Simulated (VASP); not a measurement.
# Li2Pd (P6/mmm) in VASP: further runs, part 2 of 2

VASP 6.6.1. The steps go on from the part before.

**3. Single point, r2SCAN**

This run uses another cell than the first one, of 14.37 Å³/atom, 1.025 times its volume.

Input file POSCAR:

```
Li2Pd
1.0
    4.2568941444      0.0000000000      0.0000000000
   -2.1284470722      3.6865792216      0.0000000000
    0.0000000000      0.0000000000      2.7465134176
Li Pd
2 1
Direct
    0.3333333333      0.6666666667      0.5000000000
    0.6666666667      0.3333333333      0.5000000000
    0.0000000000      0.0000000000      0.0000000000
```

Input file INCAR.step1:

```
PREC     = Accurate       # precision mode
ENCUT    = 520            # plane-wave cutoff, eV
ISMEAR   = -1             # smearing method
SIGMA    = 0.15           # smearing width, eV
LREAL    = False          # projectors in reciprocal space
LASPH    = True           # aspherical terms in the spheres
NELM     = 100            # most SCF steps
NBANDS   = 15             # bands
GGA      = PE             # functional
ALGO     = Normal         # electronic algorithm
EDIFF    = 1E-4           # SCF threshold, eV
LWAVE    = True           # write WAVECAR
LCHARG   = False          # write CHGCAR
```

Input file INCAR.step2:

```
PREC     = Accurate       # precision mode
ENCUT    = 520            # plane-wave cutoff, eV
EDIFF    = 1E-6           # SCF threshold, eV
ISMEAR   = -1             # smearing method
SIGMA    = 0.15           # smearing width, eV
LREAL    = False          # projectors in reciprocal space
LASPH    = True           # aspherical terms in the spheres
NELM     = 100            # most SCF steps
ALGO     = Normal         # electronic algorithm
ISIF     = 2              # what is computed and relaxed
LWAVE    = False          # write WAVECAR
LCHARG   = True           # write CHGCAR
METAGGA  = R2SCAN         # meta-GGA
LMIXTAU  = True         
LELF     = True           # ELF
LVHAR    = True         
NBANDS   = 15             # bands
ISTART   = 1
```

Input file KPOINTS:

```
regular mesh
0
Gamma
  6 6 8
```

Potentials or basis: VASP PAW PBE potentials, release 64 (Li_sv, Pd).

Command:

```
cat potpaw_PBE.64/Li_sv/POTCAR potpaw_PBE.64/Pd/POTCAR > POTCAR
cp INCAR.step1 INCAR
mpirun -np 1 vasp_std > vasp.out
cp INCAR.step2 INCAR
mpirun -np 1 vasp_std > vasp.out
```

OUTCAR:

```text
PREC = Accurate
   ENCUT = 520
   EDIFF = 1E-6
   ISMEAR = -1
   LREAL = False
   LASPH = True
   NELM = 100
   ISIF = 2
   METAGGA = R2SCAN
   ISTART = 1

 ion  position               nearest neighbor table
   1  0.333  0.667  0.500-   2 2.46   2 2.46   2 2.46   3 2.82   3 2.82   3 2.82   3 2.82   3 2.82
                             3 2.82
   2  0.667  0.333  0.500-   1 2.46   1 2.46   1 2.46   3 2.82   3 2.82   3 2.82   3 2.82   3 2.82
                             3 2.82
   3  0.000  0.000  0.000-   1 2.82   2 2.82   1 2.82   2 2.82   2 2.82   2 2.82   1 2.82   1 2.82
                             2 2.82   2 2.82   1 2.82   1 2.82

  LATTYP: Found a hexagonal cell.
 ALAT       =     4.2568941444
 C/A-ratio  =     0.6451918522

  Lattice vectors:

 A1 = (   4.2568941444,   0.0000000000,   0.0000000000)
 A2 = (  -2.1284470722,   3.6865792216,   0.0000000000)
 A3 = (   0.0000000000,   0.0000000000,   2.7465134176)

Analysis of symmetry for initial positions (statically):
=====================================================================
 Subroutine PRICEL returns:
 Original cell was already a primitive cell.

 Routine SETGRP: Setting up the symmetry group for a
 hexagonal supercell.

 Subroutine GETGRP returns: Found 24 space group operations
 (whereof 24 operations were pure point group operations)
 out of a pool of 24 trial point group operations.

The static configuration has the point symmetry D_6h.

Analysis of symmetry for dynamics (positions and initial velocities):
=====================================================================
 Subroutine PRICEL returns:
 Original cell was already a primitive cell.

 Routine SETGRP: Setting up the symmetry group for a
 hexagonal supercell.

 Subroutine GETGRP returns: Found 24 space group operations
 (whereof 24 operations were pure point group operations)
 out of a pool of 24 trial point group operations.

The dynamic configuration has the point symmetry D_6h.

 Subroutine INISYM returns: Found 24 space group operations
[... 129 lines left out ...]
   LRPA    =     F    only Hartree local field effects (RPA)
 non-spin polarized calculation
  energy-cutoff  :      520.00
  volume of cell :       43.10
 maximum number of plane-waves:      1182
 NGX is ok and might be reduce to    32
   NGX = 15   NGY = 15   NGZ = 11

 number of electron      16.0000008 magnetization

 Free energy of the ion-electron system (eV)
  ---------------------------------------------------
  ext. energy  EPLUGINS =         0.00000000
  ---------------------------------------------------
  free energy    TOTEN  =       -28.80301435 eV

  energy without entropy =      -28.74740360  energy(sigma->0) =      -28.77520898

 E-fermi :   4.1851     XC(G=0): -10.4182

 val. band max:        4.1706799865   @ k =   0.5000   0.0000   0.3750
 cond. band min:       4.2277499870   @ k =   0.5000   0.0000   0.2500
 fundamental gap:      0.0570700005
 Fermi energy:         4.1851365151

 k-point     1 :       0.0000    0.0000    0.0000
  band No.  band energies     occupation
      1     -43.2750      2.00000
      2     -43.1886      2.00000
      3      -1.0515      2.00000
      4       0.6372      2.00000
      5       1.2872      2.00000
      6       1.2872      2.00000
      7       3.1618      1.99782
      8       3.1618      1.99782
      9       8.5966      0.00000
     10       8.5967      0.00000
     11      10.2211      0.00000
     12      10.2215      0.00000
     13      13.9847      0.00000
     14      15.0394      0.00000
[... 401 lines left out ...]
      2     -43.1911      2.00000
      3       0.9601      2.00000
      4       1.1452      2.00000
      5       1.5289      2.00000
      6       2.2809      1.99999
      7       2.2826      1.99999
      8       3.6550      1.94330
      9       6.3559      0.00000
     10       9.7600      0.00000
     11       9.7990      0.00000
     12      12.3193      0.00000
     13      13.1045      0.00000
     14      14.6212      0.00000
     15      16.4383      0.00000

 [... further k-points ...]

------------------------ aborting loop because EDIFF is reached ----------------------------------------

  FORCE on cell =-STRESS in cart. coord.  units (eV):
  Direction    XX          YY          ZZ          XY          YZ          ZX
  --------------------------------------------------------------------------------------
  -------------------------------------------------------------------------------------
  Total       -0.5486929     -0.5486931     -0.8672188      0.0000000      0.0000000      0.0000000
  in kB      -20.3958484    -20.3958567    -32.2359965      0.0000000      0.0000000      0.0000000
  external PRESSURE =     -24.3425672 kB  Pullay stress =       0.0000000 kB

 VOLUME and BASIS-vectors are now :
 -----------------------------------------------------------------------------
  energy-cutoff  :      520.00
  volume of cell :       43.10
      direct lattice vectors                 reciprocal lattice vectors
     4.256894144  0.000000000  0.000000000     0.234913053  0.135627087  0.000000000
    -2.128447072  3.686579222  0.000000000     0.000000000  0.271254174  0.000000000
     0.000000000  0.000000000  2.746513418     0.000000000  0.000000000  0.364097985

 POSITION                                       TOTAL-FORCE (eV/Angst)
 -----------------------------------------------------------------------------------
     -0.00000      2.45772      1.37326        -0.000000      0.000000      0.000000
      2.12845      1.22886      1.37326         0.000000     -0.000000      0.000000
      0.00000      0.00000      0.00000         0.000000      0.000000      0.000000
 -----------------------------------------------------------------------------------
    total drift:                                0.000000     -0.000000     -0.000000

  FREE ENERGIE OF THE ION-ELECTRON SYSTEM (eV)
  ---------------------------------------------------
  free  energy   TOTEN  =       -28.8030143524 eV

  energy  without entropy=      -28.7474036023  energy(sigma->0) =      -28.77520898
```

OUTCAR.step1:

```text
PREC = Accurate
   ENCUT = 520
   ISMEAR = -1
   LREAL = False
   LASPH = True
   NELM = 100
[... 660 lines left out ...]
     -0.00000      2.45772      1.37326         0.000000     -0.000000      0.000000
      2.12845      1.22886      1.37326         0.000000      0.000000      0.000000
      0.00000      0.00000      0.00000        -0.000000     -0.000000      0.000000
 -----------------------------------------------------------------------------------
    total drift:                                0.000000     -0.000000     -0.000000

  FREE ENERGIE OF THE ION-ELECTRON SYSTEM (eV)
  ---------------------------------------------------
  free  energy   TOTEN  =       -10.1907429594 eV

  energy  without entropy=      -10.1318247281  energy(sigma->0) =      -10.16128384
```

Run time: 30 s. Hardware: 1 thread of Intel Xeon 6975P-C (Granite Rapids), shared host; peak memory 0.17 GiB.

What came out:

| Item | Value |
| --- | --- |
| Free energy | -28.8030 eV |
| Band gap on the k mesh | none (metal or under the smearing width) |

Levels at points of the mesh, in eV from the Fermi level:
```tsv
k point	band 6	band 7	band 8	band 9	band 10	band 11
(0.00, 0.00, 0.00)	-2.90	-1.02	-1.02	4.41	4.41	6.04
(0.50, 0.00, 0.00)	-1.75	-1.64	-1.11	-1.04	1.05	7.46
(0.00, 0.00, 0.50)	-2.08	-2.08	0.89	1.87	7.36	7.36
(0.50, 0.00, 0.50)	-1.73	-1.06	0.87	1.53	4.05	7.30
```

Caveat: the cutoff is under 1.25 times the usual one of these potentials, so pressure, stress and relaxed cells hold a basis-set (Pulay) error; the PAW data sets were made with another functional, which shifts forces and pressure a little.
